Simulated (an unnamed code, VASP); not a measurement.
# Cr2CdS4: VASP beside the unnamed code, part 2 of 3

Aim: how closely do two programs agree when they are given the same cell, functional and k mesh?

VASP 6.6.1 and the unnamed code.

So far. Step 2 (unnamed code: single point, PBEsol): The run ends at a pressure of -2.21 GPa, with forces up to 0.54 eV/Å.

## (3) VASP: single point, PBEsol

Level of this step: PBEsol, spin-polarised from a ferromagnetic start; plane waves and PAW (Cd, Cr_pv, S) (VASP).

The same cell, functional, mesh and smearing now go to VASP, with its own data sets and cutoff.

Lines of VASP's logs that name or quote its potential files are left out.

INCAR

```
SYSTEM = Cr2CdS4
PREC = Accurate
ENCUT = 400
EDIFF = 1E-06
NELM = 150
ISMEAR = 0
SIGMA = 0.03
LREAL = .FALSE.
ALGO = Normal
GGA = PS
NBANDS = 81
ISPIN = 2
MAGMOM = 0 0 3 3 3 3 0 0 0 0 0 0 0 0
LMAXMIX = 4
LORBIT = 11
LWAVE = .FALSE.
LCHARG = .FALSE.
KPAR = 8
```

POSCAR

```
Cr2CdS4
1.0
    0.0000000000      5.1087000000      5.1087000000
    5.1087000000      0.0000000000      5.1087000000
    5.1087000000      5.1087000000      0.0000000000
Cd Cr S
2 4 8
Direct
    0.7500000000      0.7500000000      0.7500000000
    0.5000000000      0.5000000000      0.5000000000
    0.1250000000      0.6250000000      0.1250000000
    0.1250000000      0.1250000000      0.6250000000
    0.6250000000      0.1250000000      0.1250000000
    0.1250000000      0.1250000000      0.1250000000
    0.3607000000      0.3607000000      0.9179000000
    0.8893000000      0.3321000000      0.8893000000
    0.3607000000      0.3607000000      0.3607000000
    0.3321000000      0.8893000000      0.8893000000
    0.3607000000      0.9179000000      0.3607000000
    0.8893000000      0.8893000000      0.3321000000
    0.9179000000      0.3607000000      0.3607000000
    0.8893000000      0.8893000000      0.8893000000
```

KPOINTS

```
Automatic mesh
0
Gamma
4 4 4
0 0 0
```

Potentials, in the order of the species: Cd, Cr_pv and S (PBE family, release 64).

Run with:

```bash
mpirun -np 8 vasp_std
```

Numbers of over 12 decimals in the logs are rounded to 6 here.

The log of the run:

```text
[banner, memory and clock lines left out]
running    8 mpi-ranks, on    1 nodes
 distrk:  each k-point on    1 cores,    8 groups
 distr:  one band on    1 cores,    1 groups

 POSCAR found type information on POSCAR CdCrS
 POSCAR found :  3 types and      14 ions
|                                                                             |
|           W    W    AA    RRRRR   N    N  II  N    N   GGGG   !!!           |
|           W    W   A  A   R    R  NN   N  II  NN   N  G    G  !!!           |
|           W    W  A    A  R    R  N N  N  II  N N  N  G       !!!           |
|           W WW W  AAAAAA  RRRRR   N  N N  II  N  N N  G  GGG   !            |
|           WW  WW  A    A  R   R   N   NN  II  N   NN  G    G                |
|           W    W  A    A  R    R  N    N  II  N    N   GGGG   !!!           |
|                                                                             |
|     For optimal performance we recommend to set                             |
|       NCORE = 2 up to number-of-cores-per-socket                            |
|     NCORE specifies how many cores store one orbital (NPAR=cpu/NCORE).      |
|     This setting can greatly improve the performance of VASP for DFT.       |
|     The default, NCORE=1 might be grossly inefficient on modern             |
|     multi-core architectures or massively parallel machines. Do your        |
|     Unfortunately you need to use the default for GW and RPA                |
|     calculations (for HF NCORE is supported but not extensively tested      |
|     yet).                                                                   |
|                                                                             |

|                                                                             |
|               ----> ADVICE to this user running VASP <----                  |
|                                                                             |
|     You enforced a specific xc type in the INCAR file but a different       |
|     [... a line on the potential file left out ...]
|     I HOPE YOU KNOW WHAT YOU ARE DOING!                                     |
|                                                                             |

 LDA part: xc-table for (Slater+PW92), standard interpolation
 POSCAR, INCAR and KPOINTS ok, starting setup
 FFT: planning ... GRIDC
 FFT: planning ... GRID_SOFT
 FFT: planning ... GRID
 WAVECAR not read
 entering main loop
       N       E                     dE             d eps       ncg     rms          rms(c)
DAV:   1     0.106919967575E+04    0.10692E+04   -0.53122E+04  2896   0.120E+03
DAV:   2     0.945553183695E+01   -0.10597E+04   -0.10021E+04  2736   0.362E+02
DAV:   3    -0.935228576000E+02   -0.10298E+03   -0.10059E+03  3184   0.114E+02
DAV:   4    -0.967135998751E+02   -0.31907E+01   -0.31767E+01  3048   0.194E+01
DAV:   5    -0.967970144065E+02   -0.83415E-01   -0.83392E-01  3358   0.318E+00    0.316E+01
DAV:   6    -0.934202680921E+02    0.33767E+01   -0.74730E+01  3167   0.482E+01    0.301E+01
DAV:   7    -0.881062252125E+02    0.53140E+01   -0.30917E+01  3070   0.422E+01    0.162E+01
DAV:   8    -0.880080973292E+02    0.98128E-01   -0.40552E+00  2903   0.735E+00    0.690E+00
DAV:   9    -0.878886785028E+02    0.11942E+00   -0.74743E-01  3308   0.455E+00    0.205E+00
DAV:  10    -0.878818745355E+02    0.68040E-02   -0.13655E-01  2895   0.197E+00    0.845E-01
DAV:  11    -0.878815740359E+02    0.30050E-03   -0.12026E-02  3364   0.401E-01    0.436E-01
DAV:  12    -0.878820088934E+02   -0.43486E-03   -0.13446E-03  3139   0.141E-01    0.227E-01
DAV:  13    -0.878820988716E+02   -0.89978E-04   -0.11196E-04  3213   0.390E-02    0.119E-01
DAV:  14    -0.878821543900E+02   -0.55518E-04   -0.70796E-05  2855   0.296E-02    0.380E-02
DAV:  15    -0.878821607605E+02   -0.63705E-05   -0.18273E-05  3055   0.157E-02    0.143E-02
DAV:  16    -0.878821623545E+02   -0.15940E-05   -0.29684E-06  2418   0.555E-03    0.686E-03
DAV:  17    -0.878821635956E+02   -0.12411E-05   -0.98151E-07  1928   0.388E-03    0.348E-03
DAV:  18    -0.878821636622E+02   -0.66611E-07   -0.30169E-07  1696   0.171E-03
   1 F= -.87882164E+02 E0= -.87882164E+02  d E =-.172071E-14  mag=    12.0000
```

Parts of OUTCAR (step 3):

```text
ion  position               nearest neighbor table
   1  0.750  0.750  0.750-  14 2.47  10 2.47  12 2.47   8 2.47
   2  0.500  0.500  0.500-   9 2.47   7 2.47  11 2.47  13 2.47
   3  0.125  0.625  0.125-   7 2.42  10 2.42  12 2.42  13 2.42   9 2.42  14 2.42
   4  0.125  0.125  0.625-   8 2.42  10 2.42  11 2.42  13 2.42   9 2.42  14 2.42
   5  0.625  0.125  0.125-   7 2.42   8 2.42  11 2.42  12 2.42   9 2.42  14 2.42
   6  0.125  0.125  0.125-   7 2.42   8 2.42  10 2.42  11 2.42  12 2.42  13 2.42
   7  0.361  0.361  0.918-   3 2.42   5 2.42   6 2.42   2 2.47
   8  0.889  0.332  0.889-   4 2.42   5 2.42   6 2.42   1 2.47
   9  0.361  0.361  0.361-   3 2.42   4 2.42   5 2.42   2 2.47
  10  0.332  0.889  0.889-   3 2.42   4 2.42   6 2.42   1 2.47
  11  0.361  0.918  0.361-   4 2.42   5 2.42   6 2.42   2 2.47
  12  0.889  0.889  0.332-   3 2.42   5 2.42   6 2.42   1 2.47
  13  0.918  0.361  0.361-   3 2.42   4 2.42   6 2.42   2 2.47
  14  0.889  0.889  0.889-   3 2.42   4 2.42   5 2.42   1 2.47

  LATTYP: Found a face centered cubic cell.
 ALAT       =    10.2174000000

 Subroutine GETGRP returns: Found 48 space group operations
 (whereof 24 operations were pure point group operations)

The static configuration has the point symmetry T_d .
 The point group associated with its full space group is O_h .

 Found      8 irreducible k-points:

   k-points           NKPTS =      8   k-points in BZ     NKDIM =      8   number of bands    NBANDS=     81

   dimension x,y,z NGX =    48 NGY =   48 NGZ =   48
   dimension x,y,z NGXF=    96 NGYF=   96 NGZF=   96

   ENCUT  =  400.0 eV  29.40 Ry    5.42 a.u.  11.78 11.78 11.78*2*pi/ulx,y,z

   NELECT =     120.0000    total number of electrons

 k-points in reciprocal lattice and weights: Automatic mesh
   0.00000000  0.00000000  0.00000000       0.016
   0.25000000  0.00000000  0.00000000       0.125
   0.50000000  0.00000000  0.00000000       0.062
   0.25000000  0.25000000  0.00000000       0.094
   0.50000000  0.25000000  0.00000000       0.375
  -0.25000000  0.25000000  0.00000000       0.188
   0.50000000  0.50000000  0.00000000       0.047
  -0.25000000  0.50000000  0.25000000       0.094

 average (electrostatic) potential at core
       1 -36.6258       2 -36.6258       3 -71.3793       4 -71.3793       5 -71.3793
       6 -71.3793       7 -86.6323       8 -86.6323       9 -86.6323      10 -86.6323
      11 -86.6323      12 -86.6323      13 -86.6323      14 -86.6323

 E-fermi :   4.7625

 spin component 1
 k-point     1 :       0.0000    0.0000    0.0000
  band No.  band energies     occupation
    ...
     62       3.9425      1.00000
     63       3.9425      1.00000
     64       4.2543      1.00000
     65       4.2543      1.00000
     66       4.2543      1.00000
     67       6.7780      0.00000
     68       6.7780      0.00000
     69       6.7780      0.00000
     70       6.8813      0.00000
     71       6.8813      0.00000
    ...

 k-point     2 :       0.2500    0.0000    0.0000
  band No.  band energies     occupation
    ...
     62       3.9380      1.00000
     63       3.9462      1.00000
     64       4.1983      1.00000
     65       4.3615      1.00000
     66       4.3615      1.00000
     67       6.1625      0.00000
     68       6.4598      0.00000
     69       6.4598      0.00000
     70       6.5632      0.00000
     71       6.5632      0.00000
    ...

 k-point     3 :       0.5000    0.0000    0.0000
  band No.  band energies     occupation
    ...
     62       4.1716      1.00000
     63       4.1716      1.00000
     64       4.2023      1.00000
     65       4.2597      1.00000
     66       4.2597      1.00000
     67       5.9013      0.00000
     68       6.1924      0.00000
     69       6.1924      0.00000
     70       6.2654      0.00000
     71       6.2654      0.00000
    ...

 k-point     4 :       0.2500    0.2500    0.0000
  band No.  band energies     occupation
    ...
     62       4.0183      1.00000
     63       4.0329      1.00000
     64       4.0329      1.00000
     65       4.5155      1.00000
     66       4.5155      1.00000
     67       5.8540      0.00000
     68       6.2286      0.00000
     69       6.2286      0.00000
     70       6.2636      0.00000
     71       6.7231      0.00000
    ...

 k-point     5 :       0.5000    0.2500    0.0000
  band No.  band energies     occupation
    ...
     62       4.1251      1.00000
     63       4.1608      1.00000
     64       4.2322      1.00000
     65       4.4790      1.00000
     66       4.5387      1.00000
     67       5.7269      0.00000
     68       5.8276      0.00000
     69       5.9439      0.00000
     70       6.1638      0.00000
     71       6.3392      0.00000
    ...

 k-point     6 :      -0.2500    0.2500    0.0000
  band No.  band energies     occupation
    ...
     62       4.0242      1.00000
     63       4.0579      1.00000
     64       4.2038      1.00000
     65       4.2483      1.00000
     66       4.5971      1.00000
     67       5.9838      0.00000
     68       6.1324      0.00000
     69       6.2066      0.00000
     70       6.2411      0.00000
     71       6.2932      0.00000
    ...

  Total       -4.0350016     -4.0350016     -4.0350016      0.0000000      0.0000000      0.0000000
  in kB      -24.2433762    -24.2433762    -24.2433762      0.0000000      0.0000000      0.0000000
  external PRESSURE =     -24.2433762 kB  Pullay stress =       0.0000000 kB

  energy-cutoff  :      400.00
  volume of cell :      266.66
      direct lattice vectors                 reciprocal lattice vectors
     0.000000000  5.108700000  5.108700000    -0.097872257  0.097872257  0.097872257
     5.108700000  0.000000000  5.108700000     0.097872257 -0.097872257  0.097872257
     5.108700000  5.108700000  0.000000000     0.097872257  0.097872257 -0.097872257

 POSITION                                       TOTAL-FORCE (eV/Angst)
 -----------------------------------------------------------------------------------
      7.66305      7.66305      7.66305        -0.000000     -0.000000     -0.000000
      5.10870      5.10870      5.10870        -0.000000     -0.000000     -0.000000
      3.83152      1.27717      3.83152        -0.000000     -0.000000     -0.000000
      3.83152      3.83152      1.27717        -0.000000     -0.000000     -0.000000
      1.27717      3.83152      3.83152        -0.000000     -0.000000     -0.000000
      1.27717      1.27717      1.27717        -0.000000     -0.000000     -0.000000
      6.53198      6.53198      3.68542         0.335237      0.335237     -0.335237
      6.23977      9.08633      6.23977        -0.335237      0.335237     -0.335237
      3.68542      3.68542      3.68542        -0.335237     -0.335237     -0.335237
      9.08633      6.23977      6.23977         0.335237     -0.335237     -0.335237
      6.53198      3.68542      6.53198         0.335237     -0.335237      0.335237
      6.23977      6.23977      9.08633        -0.335237     -0.335237      0.335237
      3.68542      6.53198      6.53198        -0.335237      0.335237      0.335237
      9.08633      9.08633      9.08633         0.335237      0.335237      0.335237
 -----------------------------------------------------------------------------------
    total drift:                                0.000000      0.000000      0.000000

  FREE ENERGIE OF THE ION-ELECTRON SYSTEM (eV)
  ---------------------------------------------------
  free  energy   TOTEN  =       -87.8821636622 eV

  energy  without entropy=      -87.8821636622  energy(sigma->0) =      -87.88216366

 total charge
# of ion       s       p       d       tot
------------------------------------------
    1        0.453   0.372   9.545  10.369
    2        0.453   0.372   9.545  10.369
    3        0.280   6.281   4.062  10.623
    4        0.280   6.281   4.062  10.623
    5        0.280   6.281   4.062  10.623
    6        0.280   6.281   4.062  10.623
    7        1.321   2.389   0.000   3.710
    8        1.321   2.389   0.000   3.710
    9        1.321   2.389   0.000   3.710
   10        1.321   2.389   0.000   3.710
   11        1.321   2.389   0.000   3.710
   12        1.321   2.389   0.000   3.710
   13        1.321   2.389   0.000   3.710
   14        1.321   2.389   0.000   3.710
--------------------------------------------------
tot         12.589  44.979  35.336  92.905

 magnetization (x)
# of ion       s       p       d       tot
------------------------------------------
    1        0.015   0.015  -0.003   0.027
    2        0.015   0.015  -0.003   0.027
    3        0.038   0.040   2.845   2.922
    4        0.038   0.040   2.845   2.922
    5        0.038   0.040   2.845   2.922
    6        0.038   0.040   2.845   2.922
    7       -0.005  -0.072   0.000  -0.077
    8       -0.005  -0.072   0.000  -0.077
    9       -0.005  -0.072   0.000  -0.077
   10       -0.005  -0.072   0.000  -0.077
   11       -0.005  -0.072   0.000  -0.077
   12       -0.005  -0.072   0.000  -0.077
   13       -0.005  -0.072   0.000  -0.077
   14       -0.005  -0.072   0.000  -0.077
--------------------------------------------------
tot          0.137  -0.383  11.373  11.127

[... 6 further parts left out ...]
```

The run ends at a pressure of -2.42 GPa, with forces up to 0.58 eV/Å.

## (4) Side by side

Known differences besides the PAW data sets themselves: the data sets hold 144 valence electrons in the unnamed code (default PAW (the set named soft_2) files) and 120 in VASP; the cutoff is 420 eV in the unnamed code and 400 eV in VASP; the unnamed code makes its cores anew for this functional, VASP keeps those of its PBE data sets; VASP leaves aspherical gradient terms in its spheres out (LASPH is not set), the unnamed code keeps them; site moments are counted in spheres of each program's own size. Total energies have different zeros and are not compared.

The two programs side by side:

```
              quantity  unnamed  VASP  difference
        pressure (GPa)   -2.21  -2.42       +0.21
gap on the k mesh (eV)   0.335  0.316      +0.019
     total moment (μB)   12.00  12.00        0.00
    moment on Cr4 (μB)    2.71   2.92       -0.21
    moment on Cr3 (μB)    2.71   2.92       -0.21
    moment on Cr6 (μB)    2.71   2.92       -0.21
    moment on Cr5 (μB)    2.71   2.92       -0.21
     moment on S7 (μB)   -0.06  -0.08       +0.02
     moment on S8 (μB)   -0.06  -0.08       +0.02
    moment on S10 (μB)   -0.06  -0.08       +0.02
     moment on S9 (μB)   -0.06  -0.08       +0.02
```

Forces on 10 of the 14 atoms, picked by the larger force of the two programs (eV/Å; atoms numbered as in POSCAR):

```
atom         unnamed x, y, z            VASP x, y, z
 Cd1     0.000, 0.000, 0.000     0.000, 0.000, 0.000
 Cd2     0.000, 0.000, 0.000     0.000, 0.000, 0.000
  S7    0.310, 0.310, -0.310    0.335, 0.335, -0.335
  S8   -0.310, 0.310, -0.310   -0.335, 0.335, -0.335
  S9  -0.310, -0.310, -0.310  -0.335, -0.335, -0.335
 S10   0.310, -0.310, -0.310   0.335, -0.335, -0.335
 S11    0.310, -0.310, 0.310    0.335, -0.335, 0.335
 S12   -0.310, -0.310, 0.310   -0.335, -0.335, 0.335
 S13    -0.310, 0.310, 0.310    -0.335, 0.335, 0.335
 S14     0.310, 0.310, 0.310     0.335, 0.335, 0.335
```

The forces differ by 19 meV/Å r.m.s., which is 7.4 % of the r.m.s. force of 0.25 eV/Å (both taken over all components).

## (5) Further runs

The difference is large enough to ask for its cause, so further runs change the set-up of one program at a time, as the table lists.

```
                                                           run  r.m.s. force difference (% of the r.m.s. force)
                                                      as above                                              7.4
cores kept as stored, as VASP does, whose cores stay as stored                                              7.6
                     unnamed's larger PAW set (cutoff 1070 eV)                                              6.9
                   norm-conserving potentials (cutoff 1388 eV)                                               10
```

Wall times of the further runs, in the table's order: the unnamed code 12 s, the unnamed code 39 s and the unnamed code 74 s, on 4 threads of Arm Neoverse V1, shared host.

## (6) VASP: single point, LDA

With cell and atoms fixed, the geometry can't cause a difference; cores, projectors, grids and the points listed under the comparison can.

INCAR: that of step 3 with these lines changed.

```diff
@@ -9,3 +9,3 @@
 ALGO = Normal
-GGA = PS
+GGA = CA
 NBANDS = 81
```

POSCAR is that of step 3.

KPOINTS is that of step 3.

The projector-augmented-wave data sets are Cd, Cr_pv and S (LDA family, release 64).

Run with:

```bash
mpirun -np 8 vasp_std
```

The log of the run:

```text
[banner, memory and clock lines left out]
running    8 mpi-ranks, on    1 nodes
[...]
[... a notice as in an earlier step ...]

 LDA part: xc-table for (Slater(with rela. corr.)+CA(PZ))
 , standard interpolation
 POSCAR, INCAR and KPOINTS ok, starting setup
[...]
entering main loop
       N       E                     dE             d eps       ncg     rms          rms(c)
DAV:   1     0.107028060909E+04    0.10703E+04   -0.53079E+04  2896   0.120E+03
DAV:   2     0.610992846875E+01   -0.10642E+04   -0.10073E+04  2736   0.364E+02
DAV:   3    -0.970195846526E+02   -0.10313E+03   -0.10057E+03  3192   0.115E+02
DAV:   4    -0.100227656875E+03   -0.32081E+01   -0.31934E+01  3048   0.195E+01
[...]
DAV:  14    -0.911809733935E+02    0.94410E-05   -0.46578E-05  3036   0.240E-02    0.398E-02
DAV:  15    -0.911809665572E+02    0.68363E-05   -0.19572E-05  3455   0.209E-02    0.116E-02
DAV:  16    -0.911809668023E+02   -0.24515E-06   -0.28941E-06  2315   0.604E-03
   1 F= -.91180967E+02 E0= -.91180754E+02  d E =-.426045E-03  mag=    11.9884
```

From OUTCAR (step 6):

```text
  Total       -9.3100616     -9.3100616     -9.3100616      0.0000000      0.0000000     -0.0000000
  in kB      -55.9373567    -55.9373567    -55.9373567      0.0000000      0.0000000     -0.0000000
  external PRESSURE =     -55.9373567 kB  Pullay stress =       0.0000000 kB

 POSITION                                       TOTAL-FORCE (eV/Angst)
 -----------------------------------------------------------------------------------
      7.66305      7.66305      7.66305        -0.000000     -0.000000     -0.000000
      5.10870      5.10870      5.10870        -0.000000     -0.000000     -0.000000
      3.83152      1.27717      3.83152        -0.000000     -0.000000     -0.000000
      3.83152      3.83152      1.27717        -0.000000     -0.000000     -0.000000
      1.27717      3.83152      3.83152        -0.000000     -0.000000     -0.000000
      1.27717      1.27717      1.27717        -0.000000     -0.000000     -0.000000
      6.53198      6.53198      3.68542         0.389147      0.389147     -0.389147
      6.23977      9.08633      6.23977        -0.389147      0.389147     -0.389147
      3.68542      3.68542      3.68542        -0.389147     -0.389147     -0.389147
      9.08633      6.23977      6.23977         0.389147     -0.389147     -0.389147
      6.53198      3.68542      6.53198         0.389147     -0.389147      0.389147
      6.23977      6.23977      9.08633        -0.389147     -0.389147      0.389147
      3.68542      6.53198      6.53198        -0.389147      0.389147      0.389147
      9.08633      9.08633      9.08633         0.389147      0.389147      0.389147
 -----------------------------------------------------------------------------------
    total drift:                                0.000000      0.000000      0.000000

  FREE ENERGIE OF THE ION-ELECTRON SYSTEM (eV)
  ---------------------------------------------------
  free  energy   TOTEN  =       -91.1809668023 eV

  energy  without entropy=      -91.1805407576  energy(sigma->0) =      -91.18075378

 magnetization (x)
# of ion       s       p       d       tot
------------------------------------------
    1        0.014   0.016  -0.001   0.029
    2        0.014   0.016  -0.001   0.029
    3        0.038   0.033   2.788   2.858
    4        0.038   0.033   2.788   2.858
    5        0.038   0.033   2.788   2.858
    6        0.038   0.033   2.788   2.858
    7       -0.004  -0.050   0.000  -0.054
    8       -0.004  -0.050   0.000  -0.054
    9       -0.004  -0.050   0.000  -0.054
   10       -0.004  -0.050   0.000  -0.054
   11       -0.004  -0.050   0.000  -0.054
   12       -0.004  -0.050   0.000  -0.054
   13       -0.004  -0.050   0.000  -0.054
   14       -0.004  -0.050   0.000  -0.054
--------------------------------------------------
tot          0.150  -0.239  11.150  11.061

[... 2 parts as in an earlier step ...]

[... 1 further part left out ...]
[key lines of the parts left out:]
E-fermi :   4.6246
```

The run ends at a pressure of -5.59 GPa, with forces up to 0.67 eV/Å.

(Continued in part 3 of 3.)

[Lines on the potential files, build, host, timing and source positions are cut from VASP's logs without a mark.]

[Logs are printed without paths, hosts, clocks, repeated set-up lines and the standing remarks that a program may print on its own settings, such as how far it seeks lower states.]

[Hosts, paths, dates, database ids (printed as entryN), source tags and the programs' standing remarks are cut or masked in the printed files.]
